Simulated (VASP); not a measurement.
# CdPd (Cm) in VASP: single point with PBEsol

Aim: the single point of CdPd with PBEsol.

Program: VASP 6.6.1. These are calculated values, not measurements. Logs are shortened: lines on timing, memory, paths and dates and some standing lists are left out, and cuts for length are marked.

## Step 1: The cell of the first run

It takes space group Cm (No. 8, monoclinic). Conventional cell: a = 4.282 Å, b = 4.282 Å, c = 3.631 Å, α = 90.00°, β = 90.00°, γ = 90.00°. Within 3.3 Å of Cd (site symmetry m) lie 8 Pd at 2.47 to 3.14 Å and 4 Cd at 3.03 Å. Pd (site symmetry m) has 8 Cd at 2.47 to 3.14 Å and 4 Pd at 3.03 Å within 3.3 Å.

## Step 2: Single point, PBEsol

Contents of INCAR:

```
SYSTEM = CdPd
ALGO = Normal ; EDIFF = 1E-6
ENCUT = 500 ; GGA = PS
GGA_COMPAT = .False. ; ISIF = 2
ISMEAR = -1 ; LASPH = .True.
LCHARG = .False. ; LREAL = .False.
LWAVE = .False. ; NBANDS = 18
NELM = 120 ; PREC = Accurate
SIGMA = 0.05
```

Contents of KPOINTS:

```
k-points
0
Gamma
  10 10 8
  0 0 0
```

Contents of POSCAR:

```
CdPd
1.0
    3.0276000000      0.0000000000      0.0000000000
    0.0000000000      3.0276000000      0.0000000000
    0.0000000000      0.0000000000      3.6310000000
Cd Pd
1 1
Direct
   -0.0300000000     -0.0300000000     -0.0300000000
    0.5300000000      0.5300000000      0.5300000000
```

Potentials or basis: VASP PAW PBE potentials, release 64 (Cd, Pd).

On the command line:

```
$ cat potpaw_PBE.64/Cd/POTCAR potpaw_PBE.64/Pd/POTCAR > POTCAR
$ mpirun -np 1 vasp_std > vasp.out
```

OUTCAR:

```text
SYSTEM = CdPd
   EDIFF = 1E-6
   ENCUT = 500
   GGA = PS
   ISIF = 2
   ISMEAR = -1
   LASPH = .True.
   LREAL = .False.
   NELM = 120
   PREC = Accurate

 ion  position               nearest neighbor table
   1  0.970  0.970  0.970-   2 2.47   2 2.68   2 2.68   2 2.77   2 2.88   2 2.96   2 2.96   2 3.14

   2  0.530  0.530  0.530-   1 2.47   1 2.68   1 2.68   1 2.77   1 2.88   1 2.96   1 2.96   1 3.14

  LATTYP: Found a simple tetragonal cell.
 ALAT       =     3.0276000000
 C/A-ratio  =     1.1992997754

  Lattice vectors:

 A1 = (   3.0276000000,   0.0000000000,   0.0000000000)
 A2 = (   0.0000000000,   3.0276000000,   0.0000000000)
 A3 = (   0.0000000000,   0.0000000000,   3.6310000000)

Analysis of symmetry for initial positions (statically):
=====================================================================
 Subroutine PRICEL returns:
 Original cell was already a primitive cell.

 Routine SETGRP: Setting up the symmetry group for a
 simple tetragonal supercell.

 Subroutine GETGRP returns: Found  2 space group operations
 (whereof  2 operations were pure point group operations)
 out of a pool of 16 trial point group operations.

The static configuration has the point symmetry C_1h.

Analysis of symmetry for dynamics (positions and initial velocities):
=====================================================================
 Subroutine PRICEL returns:
 Original cell was already a primitive cell.

 Routine SETGRP: Setting up the symmetry group for a
 simple tetragonal supercell.

 Subroutine GETGRP returns: Found  2 space group operations
 (whereof  2 operations were pure point group operations)
 out of a pool of 16 trial point group operations.

The dynamic configuration has the point symmetry C_1h.

 Subroutine INISYM returns: Found  2 space group operations
 (whereof  2 operations are pure point group operations),
 and found     1 'primitive' translations

----------------------------------------------------------------------------------------

                                     Primitive cell

  volume of cell :      33.2831

  direct lattice vectors                    reciprocal lattice vectors
     3.027600000  0.000000000  0.000000000     0.330294623  0.000000000  0.000000000
     0.000000000  3.027600000  0.000000000     0.000000000  0.330294623  0.000000000
     0.000000000  0.000000000  3.631000000     0.000000000  0.000000000  0.275406224

[... 80 lines left out ...]
   LASPH  =      T    aspherical Exc in radial PAW
   ENCUT  =  500.0 eV  36.75 Ry    6.06 a.u.   5.52  5.52  6.62*2*pi/ulx,y,z
   NELM   =    120;   NELMIN=  2; NELMDL= -5     # of ELM steps
   EDIFF  = 0.1E-05   stopping-criterion for ELM
   LREAL  =      F    real-space projection
   EDIFFG = 0.1E-04   stopping-criterion for IOM
   NSW    =      0    number of steps for IOM
   IBRION =     -1    ionic relax: 0-MD 1-quasi-New 2-CG
   NFREE  =      0    steps in history (QN), initial steepest desc. (CG)
   ISIF   =      2    stress and relaxation
   ISYM   =      2    0-nonsym 1-usesym 2-fastsym
   POTIM  = 0.5000    time-step for ionic-motion
   TEBEG  =    0.0;   TEEND  =   0.0 temperature during run
   PSTRESS=    0.0 pullay stress
   NELECT =      22.0000    total number of electrons
   NUPDOWN=      -1.0000    fix difference up-down
   EMIN   =  10.00;   EMAX   =-10.00  energy-range for DOS
   EFERMI =   0.00;   METHOD = LEGACY
   ISMEAR =    -1;   SIGMA  =   0.05  broadening in eV -4-tet -1-fermi 0-gaus
   EFERMI_NEDOS =   21; number of points for ismear=-14 and -15
   IALGO  =     38    algorithm
   IMIX   =      4    mixing-type and parameters
     AMIX     =   0.40;   BMIX     =  1.00
     AMIX_MAG =   1.60;   BMIX_MAG =  1.00
  volume/ion in A,a.u.               =      16.64       112.30
  Fermi-wavevector in a.u.,A,eV,Ry     =   1.426072  2.694884 27.669896  2.033680
  Thomas-Fermi vector in A             =   2.546388
   LORBIT       =      0    0 simple, 1 ext, 2 COOP (PROOUT), +10 PAW based schemes
   GGA     = PS    functional components
   LHFCALC =     F    Hartree Fock is set to
   AEXX    =    0.0000 exact exchange contribution
   IVDW    =     0    specifies the selected vdW correction
   LEPSILON=     F    determine dielectric tensor
   LRPA    =     F    only Hartree local field effects (RPA)
 non-spin polarized calculation
  energy-cutoff  :      500.00
  volume of cell :       33.28
 maximum number of plane-waves:       863
 NGX is ok and might be reduce to    24
   NGX = 11   NGY = 11   NGZ = 13

 number of electron      22.0000003 magnetization

 Free energy of the ion-electron system (eV)
  ---------------------------------------------------
  ext. energy  EPLUGINS =         0.00000000
  ---------------------------------------------------
  free energy    TOTEN  =        -7.62657645 eV

  energy without entropy =       -7.62341052  energy(sigma->0) =       -7.62499349

 E-fermi :   6.2913     XC(G=0): -12.6051

 val. band max:        6.2841662847   @ k =  -0.3000   0.0000   0.3750
 cond. band min:       6.3384238667   @ k =   0.3000   0.0000   0.3750
 fundamental gap:      0.0542575820
 Fermi energy:         6.2913212701

 k-point     1 :       0.0000    0.0000    0.0000
  band No.  band energies     occupation
      1      -3.1906      2.00000
      2      -3.0271      2.00000
      3      -2.4284      2.00000
      4      -2.2002      2.00000
      5      -2.0788      2.00000
      6      -1.8555      2.00000
[... 481 lines left out ...]
      5      -2.1438      2.00000
      6       0.7847      2.00000
[... 10 lines left out ...]
     17      20.1006      0.00000
     18      21.0823      0.00000

 [... further k-points ...]

------------------------ aborting loop because EDIFF is reached ----------------------------------------

  FORCE on cell =-STRESS in cart. coord.  units (eV):
  Direction    XX          YY          ZZ          XY          YZ          ZX
  --------------------------------------------------------------------------------------
  -------------------------------------------------------------------------------------
  Total        1.2293395      1.2293395      1.6995718      0.6175274      1.1229331      1.1229331
  in kB       59.1778497     59.1778497     81.8138546     29.7264865     54.0556681     54.0556657
  external PRESSURE =      66.7231846 kB  Pullay stress =       0.0000000 kB

 VOLUME and BASIS-vectors are now :
 -----------------------------------------------------------------------------
  energy-cutoff  :      500.00
  volume of cell :       33.28
      direct lattice vectors                 reciprocal lattice vectors
     3.027600000  0.000000000  0.000000000     0.330294623  0.000000000  0.000000000
     0.000000000  3.027600000  0.000000000     0.000000000  0.330294623  0.000000000
     0.000000000  0.000000000  3.631000000     0.000000000  0.000000000  0.275406224

 POSITION                                       TOTAL-FORCE (eV/Angst)
 -----------------------------------------------------------------------------------
      2.93677      2.93677      3.52207         1.161984      1.161984      1.928019
      1.60463      1.60463      1.92443        -1.161984     -1.161984     -1.928019
 -----------------------------------------------------------------------------------
    total drift:                                0.000256      0.000256      0.000652

  FREE ENERGIE OF THE ION-ELECTRON SYSTEM (eV)
  ---------------------------------------------------
  free  energy   TOTEN  =        -7.6265764489 eV

  energy  without entropy=       -7.6234105245  energy(sigma->0) =       -7.62499349
```

OSZICAR:

```text
N       E                     dE             d eps       ncg     rms          rms(c)
DAV:   1     0.144280676581E+03    0.14428E+03   -0.11792E+04  8212   0.121E+03
DAV:   2    -0.487692304837E+01   -0.14916E+03   -0.14219E+03  8438   0.301E+02
DAV:   3    -0.794094634739E+01   -0.30640E+01   -0.30563E+01  9490   0.498E+01
DAV:   4    -0.795368098194E+01   -0.12735E-01   -0.12733E-01  8886   0.283E+00
DAV:   5    -0.795384058725E+01   -0.15961E-03   -0.15960E-03  8870   0.359E-01    0.882E+00
DAV:   6    -0.766950543571E+01    0.28434E+00   -0.46307E-01  9242   0.102E+01    0.595E+00
DAV:   7    -0.763008487454E+01    0.39421E-01   -0.92089E-02  8804   0.306E+00    0.237E+00
DAV:   8    -0.762664833691E+01    0.34365E-02   -0.14004E-02  8894   0.146E+00    0.229E-01
DAV:   9    -0.762657703059E+01    0.71306E-04   -0.38945E-04  8746   0.222E-01    0.697E-02
DAV:  10    -0.762657178167E+01    0.52489E-05   -0.65154E-05  8496   0.736E-02    0.318E-02
DAV:  11    -0.762657675227E+01   -0.49706E-05   -0.15050E-05  8810   0.344E-02    0.616E-03
DAV:  12    -0.762657644892E+01    0.30335E-06   -0.12047E-06  5380   0.835E-03
   1 F= -.76265764E+01 E0= -.76249935E+01  d E =-.316592E-02
```

Wall time 41 s (1 thread of Intel Xeon Platinum 8488C (Sapphire Rapids), shared host); peak memory 0.25 GiB.

Results:

```
Free energy            : -7.6266 eV
Pressure               : 6.7 GPa
Largest force          : 2.533 eV/Å
Band gap on the k mesh : zero (band 11 reaches 9.82 eV, above the bottom of band 12 at 4.68 eV)
```

Forces in eV/Å, atoms in the order of the input:
```
Cd   1.162  1.162  1.928
Pd  -1.162 -1.162 -1.928
```

Stress tensor (GPa, compression positive):
```
5.92 2.97 5.41
2.97 5.92 5.41
5.41 5.41 8.18
```

Caveat: the PAW data sets were made with another functional, which shifts forces and pressure a little.
